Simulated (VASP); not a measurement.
# CuPd3 (I4/mmm) in VASP: a series of runs

Runs on CuPd3. Level: r2SCAN. Tasks: single point.

Program: VASP 6.6.1. These are calculated values, not measurements. Logs are shortened: lines on timing, memory, paths and dates and some standing lists are left out, and cuts for length are marked.

## (1) The cell of the first run

It takes space group I4/mmm (No. 139, tetragonal). Conventional cell: a = 3.811 Å, b = 3.811 Å, c = 7.824 Å, α = 90.00°, β = 90.00°, γ = 90.00°. Within 3.6 Å of Cu (site symmetry 4/mmm) lie 12 Pd at 2.69 to 2.73 Å. Pd (site symmetry -4m2) has 8 Pd at 2.69 to 2.73 Å and 4 Cu at 2.73 Å within 3.6 Å. Pd (site symmetry 4/mmm) has 4 Cu at 2.69 Å and 8 Pd at 2.73 Å within 3.6 Å.

## (2) Single point, r2SCAN

The input, POSCAR:

```
CuPd3
1.0
   -1.9053190000      1.9053190000      3.9121795000
    1.9053190000     -1.9053190000      3.9121795000
    1.9053190000      1.9053190000     -3.9121795000
Cu Pd
1 3
Direct
    0.0000000000      0.0000000000      0.0000000000
    0.7500000000      0.2500000000      0.5000000000
    0.2500000000      0.7500000000      0.5000000000
    0.5000000000      0.5000000000      0.0000000000
```

The input, INCAR.step1:

```
SYSTEM = CuPd3
ALGO = Normal
EDIFF = 1E-5
ENCUT = 660
GGA = PE
GGA_COMPAT = .False.
ISMEAR = -1
LASPH = .True.
LCHARG = .False.
LREAL = .False.
LWAVE = .True.
NBANDS = 28
NELM = 120
PREC = Accurate
SIGMA = 0.1
```

The input, INCAR.step2:

```
SYSTEM = CuPd3
ALGO = Normal
EDIFF = 1E-6
ENCUT = 660
GGA_COMPAT = .False.
ISIF = 2
ISMEAR = -1
ISTART = 1
LASPH = .True.
LCHARG = .True.
LELF = .True.
LMIXTAU = .True.
LREAL = .False.
LVHAR = .True.
LWAVE = .False.
METAGGA = R2SCAN
NBANDS = 28
NELM = 120
PREC = Accurate
SIGMA = 0.1
```

The input, KPOINTS:

```
k-points
0
Gamma
  8 8 8
  0 0 0
```

Potentials or basis: VASP PAW PBE potentials, release 64 (Cu, Pd).

The run is started by

```
cat potpaw_PBE.64/Cu/POTCAR potpaw_PBE.64/Pd/POTCAR > POTCAR
cp INCAR.step1 INCAR
mpirun -np 1 vasp_std > vasp.out
cp INCAR.step2 INCAR
mpirun -np 1 vasp_std > vasp.out
```

OUTCAR:

```text
SYSTEM = CuPd3
   EDIFF = 1E-6
   ENCUT = 660
   ISIF = 2
   ISMEAR = -1
   ISTART = 1
   LASPH = .True.
   LREAL = .False.
   METAGGA = R2SCAN
   NELM = 120
   PREC = Accurate

 ion  position               nearest neighbor table
   1  0.000  0.000  0.000-   4 2.69   4 2.69   4 2.69   4 2.69   3 2.73   2 2.73   3 2.73   3 2.73
                             2 2.73   2 2.73   3 2.73   2 2.73
   2  0.750  0.250  0.500-   3 2.69   3 2.69   3 2.69   3 2.69   4 2.73   1 2.73   4 2.73   1 2.73
                             4 2.73   4 2.73   1 2.73   1 2.73
   3  0.250  0.750  0.500-   2 2.69   2 2.69   2 2.69   2 2.69   4 2.73   1 2.73   4 2.73   4 2.73
                             1 2.73   1 2.73   4 2.73   1 2.73
   4  0.500  0.500  0.000-   1 2.69   1 2.69   1 2.69   1 2.69   3 2.73   2 2.73   3 2.73   2 2.73
                             3 2.73   3 2.73   2 2.73   2 2.73

  LATTYP: Found a body centered tetragonal cell.
 ALAT       =     3.8106380000
 C/A-ratio  =     2.0532937004

  Lattice vectors:

 A1 = (  -1.9053190000,   1.9053190000,   3.9121795000)
 A2 = (   1.9053190000,  -1.9053190000,   3.9121795000)
 A3 = (   1.9053190000,   1.9053190000,  -3.9121795000)

Analysis of symmetry for initial positions (statically):
=====================================================================
 Subroutine PRICEL returns:
 Original cell was already a primitive cell.

 Routine SETGRP: Setting up the symmetry group for a
 body centered tetragonal supercell.

 Subroutine GETGRP returns: Found 16 space group operations
 (whereof 16 operations were pure point group operations)
 out of a pool of 16 trial point group operations.

The static configuration has the point symmetry D_4h.

Analysis of symmetry for dynamics (positions and initial velocities):
=====================================================================
 Subroutine PRICEL returns:
 Original cell was already a primitive cell.

 Routine SETGRP: Setting up the symmetry group for a
 body centered tetragonal supercell.

 Subroutine GETGRP returns: Found 16 space group operations
 (whereof 16 operations were pure point group operations)
 out of a pool of 16 trial point group operations.

The dynamic configuration has the point symmetry D_4h.

 Subroutine INISYM returns: Found 16 space group operations
 (whereof 16 operations are pure point group operations),
 and found     1 'primitive' translations

----------------------------------------------------------------------------------------

                                     Primitive cell

  volume of cell :      56.8086

  direct lattice vectors                    reciprocal lattice vectors
    -1.905319000  1.905319000  3.912179500     0.000000000  0.262423248  0.127805997
     1.905319000 -1.905319000  3.912179500     0.262423248  0.000000000  0.127805997
     1.905319000  1.905319000 -3.912179500     0.262423248  0.262423248  0.000000000

  length of vectors
     4.750329402  4.750329402  4.750329402     0.291890962  0.291890962  0.371122516

  position of ions in fractional coordinates (direct lattice)
     0.000000000  0.000000000  0.000000000
     0.750000000  0.250000000  0.500000000
     0.250000000  0.750000000  0.500000000
     0.500000000  0.500000000  0.000000000

  ion indices of the primitive-cell ions
   primitive index   ion index
                 1           1
                 2           2
                 3           3
                 4           4

----------------------------------------------------------------------------------------

 KPOINTS: k-points

Automatic generation of k-mesh.
 Grid dimensions read from file:
 generate k-points for:    8    8    8

 Generating k-lattice:

  Cartesian coordinates                     Fractional coordinates (reciprocal lattice)
     0.000000000  0.032802906  0.015975750     0.125000000  0.000000000  0.000000000
     0.032802906  0.000000000  0.015975750     0.000000000  0.125000000  0.000000000
     0.032802906  0.032802906  0.000000000     0.000000000  0.000000000  0.125000000

  Length of vectors
     0.036486370  0.036486370  0.046390315

  Shift w.r.t. Gamma in fractional coordinates (k-lattice)
     0.000000000  0.000000000  0.000000000

 Subroutine IBZKPT returns following result:
 ===========================================

 Found     59 irreducible k-points:

 Following reciprocal coordinates:
            Coordinates               Weight
  0.000000  0.000000  0.000000      1.000000
  0.125000  0.000000  0.000000      8.000000
  0.250000  0.000000  0.000000      8.000000
  0.375000  0.000000  0.000000      8.000000
  0.500000  0.000000  0.000000      4.000000
  0.125000  0.125000  0.000000      8.000000
[... 16 lines left out ...]
  0.250000  0.125000  0.125000     16.000000
  0.375000  0.125000  0.125000      8.000000
 [... further k-points ...]
   k-points           NKPTS =     59   k-points in BZ     NKDIM =     59   number of bands    NBANDS=     28
   number of dos      NEDOS =    301   number of ions     NIONS =      4
   total plane-waves  NPLWV =  64000
   dimension x,y,z NGX =    40 NGY =   40 NGZ =   40
   dimension x,y,z NGXF=    80 NGYF=   80 NGZF=   80
   ions per type =               1   3
   NGX,Y,Z   is equivalent  to a cutoff of  14.00, 14.00, 14.00 a.u.
   NGXF,Y,Z  is equivalent  to a cutoff of  28.00, 28.00, 28.00 a.u.
 SYSTEM =  CuPd3
   PREC   = accura    normal or accurate (medium, high low for compatibility)
   ISTART =      1    job   : 0-new  1-cont  2-samecut
   ICHARG =      0    charge: 1-file 2-atom 10-const
   ISPIN  =      1    spin polarized calculation?
   LNONCOLLINEAR =      F non collinear calculations
   LSORBIT =      F    spin-orbit coupling
   LASPH  =      T    aspherical Exc in radial PAW
   ENCUT  =  660.0 eV  48.51 Ry    6.96 a.u.   9.95  9.95  9.95*2*pi/ulx,y,z
   NELM   =    120;   NELMIN=  2; NELMDL=  0     # of ELM steps
   EDIFF  = 0.1E-05   stopping-criterion for ELM
   LREAL  =      F    real-space projection
   EDIFFG = 0.1E-04   stopping-criterion for IOM
   NSW    =      0    number of steps for IOM
   IBRION =     -1    ionic relax: 0-MD 1-quasi-New 2-CG
   NFREE  =      0    steps in history (QN), initial steepest desc. (CG)
   ISIF   =      2    stress and relaxation
   ISYM   =      2    0-nonsym 1-usesym 2-fastsym
   POTIM  = 0.5000    time-step for ionic-motion
   TEBEG  =    0.0;   TEEND  =   0.0 temperature during run
   PSTRESS=    0.0 pullay stress
   NELECT =      41.0000    total number of electrons
   NUPDOWN=      -1.0000    fix difference up-down
   EMIN   =  10.00;   EMAX   =-10.00  energy-range for DOS
   EFERMI =   0.00;   METHOD = LEGACY
   ISMEAR =    -1;   SIGMA  =   0.10  broadening in eV -4-tet -1-fermi 0-gaus
   EFERMI_NEDOS =   21; number of points for ismear=-14 and -15
   IALGO  =     38    algorithm
   IMIX   =      4    mixing-type and parameters
     AMIX     =   0.40;   BMIX     =  1.00
     AMIX_MAG =   1.60;   BMIX_MAG =  1.00
  volume/ion in A,a.u.               =      14.20        95.84
  Fermi-wavevector in a.u.,A,eV,Ry     =   1.468469  2.775004 29.339612  2.156401
  Thomas-Fermi vector in A             =   2.583963
   LORBIT       =      0    0 simple, 1 ext, 2 COOP (PROOUT), +10 PAW based schemes
   METAGGA = R2SCAN    functional components
   LHFCALC =     F    Hartree Fock is set to
   AEXX    =    0.0000 exact exchange contribution
   IVDW    =     0    specifies the selected vdW correction
   LEPSILON=     F    determine dielectric tensor
   LRPA    =     F    only Hartree local field effects (RPA)
 non-spin polarized calculation
  energy-cutoff  :      660.00
  volume of cell :       56.81
 maximum number of plane-waves:      2212
   NGX = 19   NGY = 19   NGZ = 19

 number of electron      41.0000006 magnetization

 Free energy of the ion-electron system (eV)
  ---------------------------------------------------
  ext. energy  EPLUGINS =         0.00000000
  ---------------------------------------------------
  free energy    TOTEN  =       -80.00599434 eV

  energy without entropy =      -79.85662838  energy(sigma->0) =      -79.93131136

 E-fermi :   8.9015     XC(G=0): -13.9256

 val. band max:        8.8980180201   @ k =  -0.2500   0.1250   0.0000
 cond. band min:       8.9033393107   @ k =  -0.2500  -0.3750   0.1250
 fundamental gap:      0.0053212907
 Fermi energy:         8.9014944387

 k-point     1 :       0.0000    0.0000    0.0000
  band No.  band energies     occupation
      1       1.3205      2.00000
      2       3.5990      2.00000
      3       3.9160      2.00000
      4       4.1367      2.00000
      5       5.0746      2.00000
      6       5.2800      2.00000
[... 20 lines left out ...]
     27      18.0510      0.00000
     28      19.0708      0.00000

 k-point     2 :       0.1250    0.0000    0.0000
  band No.  band energies     occupation
      1       1.5637      2.00000
      2       3.7224      2.00000
      3       4.0327      2.00000
      4       4.2405      2.00000
      5       5.0098      2.00000
      6       5.1141      2.00000
[... 20 lines left out ...]
     27      18.7592      0.00000
     28      19.4244      0.00000

 k-point     3 :       0.2500    0.0000    0.0000
  band No.  band energies     occupation
      1       2.2508      2.00000
      2       4.0457      2.00000
      3       4.3703      2.00000
      4       4.4888      2.00000
      5       4.8619      2.00000
      6       4.9364      2.00000
[... 20 lines left out ...]
     27      20.2215      0.00000
     28      20.3243      0.00000

 k-point     4 :       0.3750    0.0000    0.0000
  band No.  band energies     occupation
      1       3.2252      2.00000
      2       4.3947      2.00000
      3       4.7196      2.00000
      4       4.8238      2.00000
      5       4.9149      2.00000
      6       4.9278      2.00000
[... 20 lines left out ...]
     27      20.1756      0.00000
     28      21.2860      0.00000

 k-point     5 :       0.5000    0.0000    0.0000
  band No.  band energies     occupation
      1       4.1552      2.00000
      2       4.1697      2.00000
      3       4.6654      2.00000
      4       4.8498      2.00000
      5       5.0821      2.00000
      6       5.3368      2.00000
[... 20 lines left out ...]
     27      19.4133      0.00000
     28      21.3576      0.00000

 k-point     6 :       0.1250    0.1250    0.0000
  band No.  band energies     occupation
      1       1.8843      2.00000
      2       3.8104      2.00000
      3       4.1830      2.00000
      4       4.2973      2.00000
      5       4.7707      2.00000
      6       4.8311      2.00000
[... 463 lines left out ...]
      5       5.2613      2.00000
      6       5.6010      2.00000
[... 20 lines left out ...]
     27      20.7405      0.00000
     28      21.0758      0.00000

 k-point    22 :       0.1250    0.1250    0.1250
  band No.  band energies     occupation
      1       2.8554      2.00000
      2       4.0539      2.00000
      3       4.4582      2.00000
      4       4.7614      2.00000
      5       4.8072      2.00000
      6       5.1516      2.00000
[... 20 lines left out ...]
     27      17.7104      0.00000
     28      20.5785      0.00000

 k-point    23 :       0.2500    0.1250    0.1250
  band No.  band energies     occupation
      1       3.4596      2.00000
      2       4.0697      2.00000
      3       4.5634      2.00000
      4       4.6057      2.00000
      5       5.0636      2.00000
      6       5.5244      2.00000
[... 20 lines left out ...]
     27      18.3709      0.00000
     28      22.2530      0.00000

 k-point    24 :       0.3750    0.1250    0.1250
  band No.  band energies     occupation
      1       3.6915      2.00000
      2       4.1715      2.00000
      3       4.5584      2.00000
      4       4.5737      2.00000
      5       5.1052      2.00000
      6       5.6233      2.00000
[... 20 lines left out ...]
     27      20.4376      0.00000
     28      20.4434      0.00000

 [... further k-points ...]
[... 5 lines left out ...]
  --------------------------------------------------------------------------------------
  -------------------------------------------------------------------------------------
  Total        0.2387200      0.2387200     -0.1252353      0.0000000      0.0000000      0.0000000
  in kB        6.7326379      6.7326379     -3.5320199      0.0000000      0.0000000      0.0000000
  external PRESSURE =       3.3110853 kB  Pullay stress =       0.0000000 kB

 VOLUME and BASIS-vectors are now :
 -----------------------------------------------------------------------------
  energy-cutoff  :      660.00
  volume of cell :       56.81
      direct lattice vectors                 reciprocal lattice vectors
    -1.905319000  1.905319000  3.912179500     0.000000000  0.262423248  0.127805997
     1.905319000 -1.905319000  3.912179500     0.262423248  0.000000000  0.127805997
     1.905319000  1.905319000 -3.912179500     0.262423248  0.262423248  0.000000000

 POSITION                                       TOTAL-FORCE (eV/Angst)
 -----------------------------------------------------------------------------------
      0.00000      0.00000      0.00000         0.000000      0.000000      0.000000
      0.00000      1.90532      1.95609         0.000000     -0.000000     -0.000000
      1.90532      0.00000      1.95609        -0.000000     -0.000000     -0.000000
      0.00000      0.00000      3.91218         0.000000      0.000000      0.000000
 -----------------------------------------------------------------------------------
    total drift:                               -0.000000     -0.000000      0.000000

  FREE ENERGIE OF THE ION-ELECTRON SYSTEM (eV)
  ---------------------------------------------------
  free  energy   TOTEN  =       -80.0059943448 eV

  energy  without entropy=      -79.8566283758  energy(sigma->0) =      -79.93131136
```

Wall time 7.8 min (1 thread of Intel Xeon Platinum 8488C (Sapphire Rapids), shared host); peak memory 0.33 GiB.

What came out:

```yaml
Free_energy: -80.0060 eV
Pressure: 0.3 GPa
Band_gap_on_the_k_mesh: zero (an odd number of electrons rules out a gap without spin polarisation)
```

Caveat: the PAW data sets were made with another functional, which shifts forces and pressure a little.

## (3) Single point, r2SCAN

POSCAR is that of step 2.

The input, INCAR.step1:

```
  PREC = Accurate
  ENCUT = 660
  ISMEAR = -1
  SIGMA = 0.1
  LREAL = False
  LASPH = True
  NELM = 120
  NBANDS = 28
  GGA = PE
  ALGO = Normal
  EDIFF = 1E-5
  LWAVE = True
  LCHARG = False
  GGA_COMPAT = False
```

The input, INCAR.step2:

```
  PREC = Accurate
  ENCUT = 660
  EDIFF = 1E-6
  ISMEAR = -1
  SIGMA = 0.1
  LREAL = False
  LASPH = True
  NELM = 120
  ALGO = Normal
  ISIF = 2
  LWAVE = False
  LCHARG = False
  METAGGA = R2SCAN
  LMIXTAU = True
  NBANDS = 28
  ISTART = 1
  GGA_COMPAT = False
```

The input, KPOINTS:

```
Automatic mesh
0
Gamma
  8 8 8
```

Potentials or basis: VASP PAW PBE potentials, release 64 (Cu, Pd).

The run is started by

```
cat potpaw_PBE.64/Cu/POTCAR potpaw_PBE.64/Pd/POTCAR > POTCAR
cp INCAR.step1 INCAR
mpirun -np 1 vasp_std > vasp.out
cp INCAR.step2 INCAR
mpirun -np 1 vasp_std > vasp.out
```

Wall time 8.3 min (1 thread of Intel Xeon Platinum 8488C (Sapphire Rapids), shared host); peak memory 0.33 GiB.

It converged, with:

* Free energy: -80.0060 eV
* Pressure: 0.3 GPa
* Band gap on the k mesh: zero (an odd number of electrons rules out a gap without spin polarisation)

Stress tensor (GPa, compression positive):
```
 0.67  0.00  0.00
 0.00  0.67  0.00
 0.00  0.00 -0.35
```

Levels at points of the mesh, in eV from the Fermi level:
```
           k point  band 19  band 20  band 21  band 22  band 23  band 24
(0.00, 0.00, 0.00)    -0.09    -0.09     0.54     2.88     8.48     8.48
(0.50, 0.00, 0.00)    -0.96    -0.47    -0.26     0.36     4.40     5.32
(0.50, 0.50, 0.00)    -0.23     0.00     0.71     1.02     1.49     2.59
(0.50, 0.50, 0.50)    -0.04    -0.04    -0.04     0.54     3.39     3.39
```

Caveat: the PAW data sets were made with another functional, which shifts forces and pressure a little.
